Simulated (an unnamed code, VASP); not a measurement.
## As in two plane-wave programs

Wanted: the spread between two codes on one cell, functional and k mesh. The cell is taken from a series of runs on this material, whose earlier steps may have relaxed, scaled, displaced or heated it; both programs get it as it stands.

Calculated with the unnamed code; plane waves, with VASP 6.6.1 beside it; PBEsol.

**1. Starting point**

Symmetry: Imma, No. 74, orthorhombic system. Conventional cell: a = 3.802 Å, b = 5.377 Å, c = 3.802 Å, α = 90.00°, β = 90.00°, γ = 90.00°. As has 4 As at 2.40 to 2.72 Å nearest.

**2. VASP: single point, PBEsol, pair 1**

A single point takes one fixed geometry, so differences don't come from the geometry; what else differs is listed under the comparison.

Lines of VASP's logs that name or quote its potential files are left out.

File INCAR:

```
SYSTEM = As
PREC = Accurate
ENCUT = 600
EDIFF = 1E-06
NELM = 120
ISMEAR = 1
SIGMA = 0.15
LREAL = .FALSE.
ALGO = Normal
GGA = PS
NBANDS = 21
LORBIT = 11
LWAVE = .FALSE.
LCHARG = .FALSE.
ISIF = 2
LASPH = .TRUE.
GGA_COMPAT = .FALSE.
KPAR = 2
```

File POSCAR:

```
As
1.0
    2.6885784294      2.6885784294      0.0000000000
    2.6885784294      0.0000000000      2.6885784294
    2.6885784294      0.0000000000     -2.6885784294
As
2
Direct
    0.5578608718      0.1921391282      0.6921391282
    0.4421391282      0.8078608718      0.3078608718
```

File KPOINTS:

```
Automatic mesh
0
Gamma
14 14 14
0 0 0
```

The projector-augmented-wave data sets are As_d (PBE family, release 64).

On the command line:

```sh
$ mpirun -np 2 vasp_std
```

Numbers of over 12 decimals in the logs are rounded to 6 here.

Output:

```text
[banner, memory and clock lines left out]
running    2 mpi-ranks, on    1 nodes
 distrk:  each k-point on    1 cores,    2 groups
 distr:  one band on    1 cores,    1 groups

 POSCAR found type information on POSCAR As
 POSCAR found :  1 types and       2 ions
|                                                                             |
|               ----> ADVICE to this user running VASP <----                  |
|                                                                             |
|     You enforced a specific xc type in the INCAR file but a different       |
|     [... a line on the potential file left out ...]
|     I HOPE YOU KNOW WHAT YOU ARE DOING!                                     |
|                                                                             |

 LDA part: xc-table for (Slater+PW92), standard interpolation
 POSCAR, INCAR and KPOINTS ok, starting setup
 FFT: planning ... GRIDC
 FFT: planning ... GRID_SOFT
 FFT: planning ... GRID
 WAVECAR not read
 entering main loop
       N       E                     dE             d eps       ncg     rms          rms(c)
DAV:   1     0.197908046426E+03    0.19791E+03   -0.14279E+04 23075   0.747E+03
DAV:   2     0.186375310007E+02   -0.17927E+03   -0.17104E+03 18149   0.904E+02
DAV:   3    -0.880471531402E+01   -0.27442E+02   -0.26781E+02 19983   0.155E+02
DAV:   4    -0.101130651199E+02   -0.13083E+01   -0.13034E+01 20289   0.392E+01
DAV:   5    -0.101367990574E+02   -0.23734E-01   -0.23733E-01 20102   0.641E+00    0.445E+00
DAV:   6    -0.101003043012E+02    0.36495E-01   -0.12166E-02 22460   0.124E+00    0.259E+00
DAV:   7    -0.100825979089E+02    0.17706E-01   -0.16684E-02 24073   0.135E+00    0.944E-02
DAV:   8    -0.100827304652E+02   -0.13256E-03   -0.12469E-03 20636   0.435E-01    0.318E-02
DAV:   9    -0.100827394016E+02   -0.89364E-05   -0.33131E-05 20869   0.530E-02    0.855E-03
DAV:  10    -0.100827394820E+02   -0.80431E-07   -0.37026E-06 19491   0.312E-02
   1 F= -.10082739E+02 E0= -.10082834E+02  d E =0.282551E-03
```

From OUTCAR (step 2):

```text
ion  position               nearest neighbor table
   1  0.558  0.192  0.692-   2 2.40   2 2.40   2 2.72   2 2.72
   2  0.442  0.808  0.308-   1 2.40   1 2.40   1 2.72   1 2.72

  LATTYP: Found a face centered cubic cell.
 ALAT       =     5.3771568588

 Subroutine GETGRP returns: Found  8 space group operations
 (whereof  4 operations were pure point group operations)

The static configuration has the point symmetry C_2h.
 The point group associated with its full space group is D_2h.

 Found    428 irreducible k-points:

   k-points           NKPTS =    428   k-points in BZ     NKDIM =    428   number of bands    NBANDS=     21

   dimension x,y,z NGX =    30 NGY =   30 NGZ =   30
   dimension x,y,z NGXF=    60 NGYF=   60 NGZF=   60

   ENCUT  =  600.0 eV  44.10 Ry    6.64 a.u.   7.59  7.59  7.59*2*pi/ulx,y,z

   NELECT =      30.0000    total number of electrons

 k-points in reciprocal lattice and weights: Automatic mesh
   0.00000000  0.00000000  0.00000000       0.000
   0.07142857  0.00000000  0.00000000       0.001
   0.00000000 -0.07142857  0.07142857       0.001
   0.14285714  0.00000000  0.00000000       0.001
   0.00000000 -0.14285714  0.14285714       0.001
   0.21428571  0.00000000  0.00000000       0.001
   0.00000000 -0.21428571  0.21428571       0.001
   0.28571429  0.00000000  0.00000000       0.001
   0.00000000 -0.28571429  0.28571429       0.001
[...]
0.21428571  0.50000000  0.42857143       0.003
   0.50000000 -0.21428571  0.28571429       0.001

 average (electrostatic) potential at core
       1 -32.8397       2 -32.8397

 E-fermi :   4.3458

 k-point     1 :       0.0000    0.0000    0.0000
  band No.  band energies     occupation
    ...
     11     -11.2569      2.00000
     12      -0.3979      2.00000
     13       1.4698      2.00000
     14       2.5578      2.00000
     15       2.7198      2.00000
     16       6.6935     -0.00000
     17       6.8264     -0.00000
     18       8.8037      0.00000
     19       9.9842      0.00000
     20      11.7201      0.00000
    ...

 k-point     2 :       0.0714    0.0000    0.0000
  band No.  band energies     occupation
    ...
     11     -11.1634      2.00000
     12      -0.9947      2.00000
     13       1.5873      2.00000
     14       2.4866      2.00000
     15       2.9365      2.00000
     16       6.7191     -0.00000
     17       6.7936     -0.00000
     18       8.3398      0.00000
     19       9.9178      0.00000
     20      11.4626      0.00000
    ...

 k-point     3 :       0.0000   -0.0714    0.0714
  band No.  band energies     occupation
    ...
     11     -11.1666      2.00000
     12      -0.8610      2.00000
     13       1.3161      2.00000
     14       2.2900      2.00000
     15       3.3786      2.00000
     16       6.2920     -0.00000
     17       6.7505     -0.00000
     18       8.8886      0.00000
     19      10.2925      0.00000
     20      11.0274      0.00000
    ...

  Total        2.3192425      2.3192425      0.6620441     -0.4975232      0.0000000      0.0000000
  in kB       95.6001579     95.6001579     27.2897369    -20.5081173      0.0000000      0.0000000
  external PRESSURE =      72.8300175 kB  Pullay stress =       0.0000000 kB

  energy-cutoff  :      600.00
  volume of cell :       38.87
      direct lattice vectors                 reciprocal lattice vectors
     2.688578429  2.688578429  0.000000000     0.000000000  0.371943771  0.000000000
     2.688578429  0.000000000  2.688578429     0.185971886 -0.185971886  0.185971886
     2.688578429  0.000000000 -2.688578429     0.185971886 -0.185971886 -0.185971886

 POSITION                                       TOTAL-FORCE (eV/Angst)
 -----------------------------------------------------------------------------------
      3.87730      1.49985     -1.34429         0.919045     -0.919045      0.000000
      4.18843      1.18873      1.34429        -0.919045      0.919045      0.000000
 -----------------------------------------------------------------------------------
    total drift:                                0.000000      0.000000      0.000000

  FREE ENERGIE OF THE ION-ELECTRON SYSTEM (eV)
  ---------------------------------------------------
  free  energy   TOTEN  =       -10.0827394820 eV

  energy  without entropy=      -10.0830220332  energy(sigma->0) =      -10.08283367

 total charge
# of ion       s       p       d       tot
------------------------------------------
    1        1.530   1.916  10.104  13.549
    2        1.530   1.916  10.104  13.549
--------------------------------------------------
tot          3.059   3.832  20.207  27.098

[... 3 further parts left out ...]
```

The run ends at a pressure of 7.28 GPa, with forces up to 1.3 eV/Å.

**3. The unnamed code: single point, PBEsol, pair 1**

The unnamed code runs on its default PAW (the set named soft_2) files.

The same cell, functional, mesh and smearing now go to the unnamed code, which takes its cutoff from its data sets.

File input.yaml:

```yaml
crystal:
  lattice:
    - [2.6885784294, 2.6885784294, 0.0]
    - [2.6885784294, 0.0, 2.6885784294]
    - [2.6885784294, 0.0, -2.6885784294]
  atoms:
    - { symbol: As, position: [0.5578608718, 0.1921391282, 0.6921391282] }
    - { symbol: As, position: [0.4421391282, 0.8078608718, 0.3078608718] }
kpoints:
  mp_grid: { grid: [14, 14, 14] }
hamiltonian:
  xc: pbesol
scf:
  occupations: { method: methfessel_paxton, width: 0.15 }
output:
  forces: true
  stress: true
  eigenvalues: true
```

On the command line:

```sh
$ dft run input.yaml --threads 4 --pin off --max-ram 7168MiB --backend cpu --events-out ev --progress --plain --runs-dir out
```

Output:

```text
Engine: dft, aarch64-unknown-linux-gnu
Pseudopotentials: kind: paw
Pseudopotential: As, paw, valence charge 15, recommended cutoff 420 eV (normal), As.paw
Functional definition: PBEsol
  exchange = pbesol_x
  correlation = pbesol_c
Crystal: 2 atoms, lattice volume = 38.869 Å³
Basis set: ecut = 420 eV, 749 PW (Γ), exchange–correlation on 54×54×54 points (8 copies of the dense FFT grid, shifted against one another)
Bands: 19, of which v1, the nominal top of the filled ones, is band 15 counted from 1 (14 counted from 0)
Symmetry: 8 space group operations
Space group: Imma (ITA 74), of the structure as read, at distance tolerance 3.4e-5 Å
k-points: 428 of 2744
Non-local potential: As, projectors of the file, l = 0: 2, l = 1: 2, l = 2: 3, l = 3: 1
PAW form: soft (Blöchl's): semilocal exchange-correlation on the pseudo side does not see the compensation charge
PAW frozen core: As, regenerated for the run's functional, and the local potential with it (the file was generated under x = pbe(κ = 0.804, μ = 0.219515), c = pbe(β = 0.066725))
PAW one-centre angular grid: As, 590 points (default); XC on 64 Gauss nodes
Initial density: superposition of atomic densities (neutral atoms: chi_scale 0, normalization atom), corrected by the library's trained network
Initial wavefunctions: pseudopotential atomic-orbital guess
Functional: x = pbesol(κ = 0.804, μ = 0.123457), c = pbesol(β = 0.046)
SCF iter   1: F=—  HF=-9625.883089 eV  |F-HF|=—  |Δ(HF+E_count)|=         —  Δρ=2.06e-3  dr2=1.01e-3  ethr=1.77e-3  ⟨swp⟩=5.1  Hψ=37555  notcnv=0
preconditioner: auto → Kerker (q_TF=auto, 2.613 Å⁻¹)  [metal: Δε(μ)=0.028 eV  Ē_g=10.770 eV  σ=0.150 eV  W_gap=0.16  n_scr=14 (ndim 8)  ℏωp=18.8 eV  f_vac=0.000  D(μ)=0.23/eV (n_scr^D=0)]
SCF iter   2: F=—  HF=-9625.882320 eV  |F-HF|=—  |Δ(HF+E_count)|=   7.69e-4  S|Δr|=    0.00e0  Δρ=1.23e-3  dr2=3.86e-4  ethr=3.37e-6  ⟨swp⟩=2.0  Hψ=16418  notcnv=0
SCF iter   3: F=—  HF=-9625.882359 eV  |F-HF|=—  |Δ(HF+E_count)|=   3.87e-5  S|Δr|=    0.00e0  Δρ=5.61e-4  dr2=1.03e-4  ethr=1.29e-6  ⟨swp⟩=1.0  Hψ=8132  notcnv=0
SCF iter   4: F=—  HF=-9625.882368 eV  |F-HF|=—  |Δ(HF+E_count)|=   9.04e-6  S|Δr|=    0.00e0  Δρ=9.72e-5  dr2=3.65e-6  ethr=3.43e-7  ⟨swp⟩=2.0  Hψ=10229  notcnv=0
SCF iter   5: F=—  HF=-9625.882369 eV  |F-HF|=—  |Δ(HF+E_count)|=   1.05e-6  S|Δr|=    0.00e0  Δρ=1.71e-5  dr2=1.05e-7  ethr=1.22e-8  ⟨swp⟩=2.7  Hψ=14630  notcnv=0
SCF iter   6: F=-9625.882369 eV  HF=-9625.882369 eV  |F-HF|=9.31e-9  |Δ(HF+E_count)|=   3.85e-8  S|Δr|=    0.00e0  Δρ=4.91e-6  dr2=6.77e-9  ethr=3.33e-10  ⟨swp⟩=4.6  Hψ=32023  notcnv=0
the search or the solves at the SCF's close seem to have found levels that the self-consistency loop had missed (the run counts 1). By its estimate they hold under 1e-12 electrons; where the run keeps them, the occupations were computed again with them
SCF 1 converged in 6 iterations: F = -9625.882369 eV  dr2 = 6.77e-9
  greatest PAW one-centre occupation: 0.999 electrons in one spin orbital (limit 2), on the As atom at site 1 (counted from 0), in its partial waves of l = 2
SCF converged after 6 iterations
Stability not checked: this state was not tested for a lower state beside it, because cold or Methfessel-Paxton smearing, or corrected tetrahedra, fill the levels in a way that the test cannot read (fill_not_monotonic; see scf.lower_state_search)
Free energy (F): -9625.882369 eV
Harris-Foulkes:  -9625.882369 eV  (|F-HF|=9.31e-9)
Internal energy: -9625.882647 eV  (E = F + TS)
E sigma→0 (E₀):  -9625.882438 eV
Entropy (-TS):   0.000279 eV (0.139 meV/atom)
Fermi energy:    12.046557 eV
--- Per-component energies (eV) ---
  E_band       = -426.499688
  E_kinetic    = 207.969436
  E_local      = -3137.245323  (includes V_loc(G=0)·N_el)
  E_nonlocal   = -1336.474850
  E_hartree    = 1767.970004
  E_xc         = -158.833016
  E_vxc        = -160.309789  (∫ρ·V_xc dr)
  E_paw        = -3585.112804  (= ΣΔE_a)
  E_vpaw       = 463.616280  (= ΣTr[D̂ρ^β])
  E_aug_tail   = 0.000013  (compensation charges beyond the density's cutoff)
  E_ewald      = -3386.088966
  E_core_change = 1.932857  (= ΣΔE_core)
  E_smearing   = 0.000279  (= −TS)
  E_closure    = -0.000000  (closes the sum)
  Σ components = -9625.882369   (vs F -9625.882369, Δ=0.00e0)
--- Forces (eV/Å), atoms counted from 1 ---
  atom   1  As     0.92080364    -0.92080364     0.00000000
  atom   2  As    -0.92080364     0.92080364     0.00000000
  max |Σ_I F_I| component: 0.00e0 eV/Å
--- Stress (GPa, compression-positive) ---
        9.359929      -2.067728       0.000000
       -2.067728       9.359929       0.000000
        0.000000       0.000000       2.448014
  P = ⅓ Tr σ = 7.0560 GPa (70.560 kbar)
--- Band table (eV; the first three rows and the last of 428) ---
  k-point 0: bands = [... 11 lower, 7.2902, 9.1776, 10.2621, 10.4213, 14.3995, 14.5327, 16.5017, 17.6825]
  k-point 1: bands = [... 11 lower, 6.9007, 9.1661, 10.3325, 10.5178, 14.3664, 14.4563, 16.1969, 17.8183]
  k-point 2: bands = [... 11 lower, 5.9957, 9.1375, 10.3482, 10.7721, 14.0463, 14.4308, 15.5094, 18.2471]
  k-point 427: bands = [... 11 lower, 0.9915, 5.7563, 6.1860, 11.4473, 13.2599, 17.3139, 19.0456, 19.6576]
```

Wall time 5 s (4 threads of Arm Neoverse V1, shared host); peak memory 0.52 GiB.

The run ends at a pressure of 7.06 GPa, with forces up to 1.3 eV/Å.

**4. Differences**

Known differences besides the potentials themselves: VASP's data sets are picked here by the valence electrons of the unnamed code's; the cutoff is 420 eV in the unnamed code and 600 eV in VASP; the unnamed code makes its cores anew for this functional, VASP keeps those of its PBE data sets. Total energies have different zeros and are not compared.

Compared:

| quantity | unnamed code | VASP | difference |
| --- | --- | --- | --- |
| pressure (GPa) | 7.06 | 7.28 | -0.23 |

Forces (eV/Å; atoms numbered as in POSCAR):

| atom | unnamed code x, y, z | VASP x, y, z |
| --- | --- | --- |
| As1 | 0.921, -0.921, 0.000 | 0.919, -0.919, 0.000 |
| As2 | -0.921, 0.921, 0.000 | -0.919, 0.919, 0.000 |

The forces differ by 1.4 meV/Å r.m.s., which is 0.2 % of the r.m.s. force of 0.750 eV/Å (both taken over all components).

**5. VASP: single point, PBEsol, pair 2**

With cell and atoms fixed, the geometry can't cause a difference; cores, projectors, grids and the points listed under the comparison can.

INCAR: that of step 2 with these lines changed.

```diff
@@ -2,3 +2,3 @@
 PREC = Accurate
-ENCUT = 600
+ENCUT = 500
 EDIFF = 1E-06
@@ -10,3 +10,3 @@
 GGA = PS
-NBANDS = 21
+NBANDS = 11
 LORBIT = 11
```

File POSCAR:

```
As
1.0
    2.6885784294      2.6885784294      0.0000000000
    2.6885784294      0.0000000000      2.6885784294
    2.6885784294      0.0000000000     -2.6885784294
As
2
Direct
    0.5841612681      0.1658387319      0.6658387319
    0.4158387319      0.8341612681      0.3341612681
```

KPOINTS is that of step 2.

Potentials, in the order of the species: As (PBE family, release 64).

On the command line:

```sh
$ mpirun -np 2 vasp_std
```

Output:

```text
[banner, memory and clock lines left out]
running    2 mpi-ranks, on    1 nodes
[...]
[... a notice as in an earlier step ...]

 LDA part: xc-table for (Slater+PW92), standard interpolation
 POSCAR, INCAR and KPOINTS ok, starting setup
[...]
entering main loop
       N       E                     dE             d eps       ncg     rms          rms(c)
DAV:   1     0.282243557581E+02    0.28224E+02   -0.42608E+03  9432   0.743E+02
DAV:   2    -0.817090562052E+01   -0.36395E+02   -0.34824E+02 12910   0.118E+02
DAV:   3    -0.961727519619E+01   -0.14464E+01   -0.14345E+01 11646   0.242E+01
DAV:   4    -0.962413873620E+01   -0.68635E-02   -0.68614E-02 10611   0.183E+00
[...]
DAV:   8    -0.955979110618E+01    0.12412E-03   -0.15173E-03 10448   0.249E-01    0.337E-02
DAV:   9    -0.955980035184E+01   -0.92457E-05   -0.58337E-05 11198   0.480E-02    0.161E-02
DAV:  10    -0.955980042614E+01   -0.74296E-07   -0.19566E-06  9585   0.873E-03
   1 F= -.95598004E+01 E0= -.95599538E+01  d E =0.460255E-03
```

Parts of OUTCAR (step 5):

```text
  Total        5.0318083      5.0318083      0.5639130      0.7285414      0.0000000      0.0000000
  in kB      207.4132722    207.4132722     23.2447346     30.0307859      0.0000000      0.0000000
  external PRESSURE =     146.0237596 kB  Pullay stress =       0.0000000 kB

 POSITION                                       TOTAL-FORCE (eV/Angst)
 -----------------------------------------------------------------------------------
      3.80659      1.57056     -1.34429         2.452630     -2.452630      0.000000
      4.25914      1.11802      1.34429        -2.452630      2.452630      0.000000
 -----------------------------------------------------------------------------------
    total drift:                                0.000000     -0.000000     -0.000000

  FREE ENERGIE OF THE ION-ELECTRON SYSTEM (eV)
  ---------------------------------------------------
  free  energy   TOTEN  =        -9.5598004261 eV

  energy  without entropy=       -9.5602606813  energy(sigma->0) =       -9.55995384

[... 3 further parts left out ...]
[key lines of the parts left out:]
E-fermi :   6.1624
```

The run ends at a pressure of 14.60 GPa, with forces up to 3.5 eV/Å.

**6. The unnamed code: single point, PBEsol, pair 2**

The same cell, functional, mesh and smearing now go to the unnamed code, which takes its cutoff from its data sets.

The cell is taken from a series of runs on this material, whose earlier steps may have relaxed, scaled, displaced or heated it; both programs get it as it stands.

input.yaml, the sections that differ from step 3:

```yaml
crystal:
  lattice:
    - [2.6885784294, 2.6885784294, 0.0]
    - [2.6885784294, 0.0, 2.6885784294]
    - [2.6885784294, 0.0, -2.6885784294]
  atoms:
    - { symbol: As, position: [0.5841612681, 0.1658387319, 0.6658387319] }
    - { symbol: As, position: [0.4158387319, 0.8341612681, 0.3341612681] }
# kpoints, hamiltonian, scf, output: as in step 3
```

On the command line:

```sh
$ dft run input.yaml --threads 4 --pin off --max-ram 7168MiB --backend cpu --events-out ev --progress --plain --runs-dir out
```

Output:

```text
[...]
Crystal: 2 atoms, lattice volume = 38.869 Å³
Basis set: ecut = 420 eV, 749 PW (Γ), exchange–correlation on 54×54×54 points (8 copies of the dense FFT grid, shifted against one another)
Bands: 19, of which v1, the nominal top of the filled ones, is band 15 counted from 1 (14 counted from 0)
Symmetry: 8 space group operations
[...]
k-points: 428 of 2744
[...]
--- Band table (eV; the first three rows and the last of 428) ---
  k-point 0: bands = [... 11 lower, 7.5049, 8.3562, 10.5435, 10.8034, 13.4108, 13.5876, 16.9416, 17.5860]
  k-point 1: bands = [... 11 lower, 7.1409, 8.3380, 10.5838, 10.7934, 13.4896, 13.6095, 16.6782, 17.7155]
  k-point 2: bands = [... 11 lower, 6.2707, 8.2891, 10.6033, 10.7539, 13.3264, 13.9681, 16.0618, 18.1402]
  k-point 427: bands = [... 11 lower, 0.5096, 5.9478, 6.2715, 11.6097, 13.1851, 17.2798, 18.7310, 20.1154]
[key lines of the parts left out:]
SCF converged after 6 iterations
Free energy (F): -9625.420405 eV
Fermi energy:    12.004437 eV
P = ⅓ Tr σ = 13.7317 GPa (137.317 kbar)
```

The job ended after 4 s (4 threads of Arm Neoverse V1, shared host; peak memory 0.52 GiB).

The run ends at a pressure of 13.73 GPa, with forces up to 3.4 eV/Å.

**7. Differences**

What differs besides the data sets and the points named for the pairs above, as far as they apply: the data sets hold 30 valence electrons in the unnamed code (on its default PAW (the set named soft_2) files) and 10 in VASP; the cutoff is 420 eV in the unnamed code and 500 eV in VASP. Total energies have different zeros and are not compared.

The two programs side by side:

| quantity | unnamed code | VASP | difference |
| --- | --- | --- | --- |
| pressure (GPa) | 13.73 | 14.60 | -0.87 |

Forces (eV/Å; atoms numbered as in POSCAR):

| atom | unnamed code x, y, z | VASP x, y, z |
| --- | --- | --- |
| As1 | 2.369, -2.369, 0.000 | 2.453, -2.453, 0.000 |
| As2 | -2.369, 2.369, 0.000 | -2.453, 2.453, 0.000 |

The forces differ by 68 meV/Å r.m.s., which is 3.4 % of the r.m.s. force of 2.003 eV/Å (both taken over all components).

[end of part 1 of 2]

[Lines on the potential files, build, host, timing and source positions are cut from VASP's logs without a mark.]

[Logs are printed without paths, hosts, clocks, repeated set-up lines and the standing remarks that a program may print on its own settings, such as how far it seeks lower states.]

[Hosts, paths, dates, database ids (printed as entryN), source tags and the programs' standing remarks are cut or masked in the printed files.]

[VASP runs that did not converge can be left out without a line of their own.]
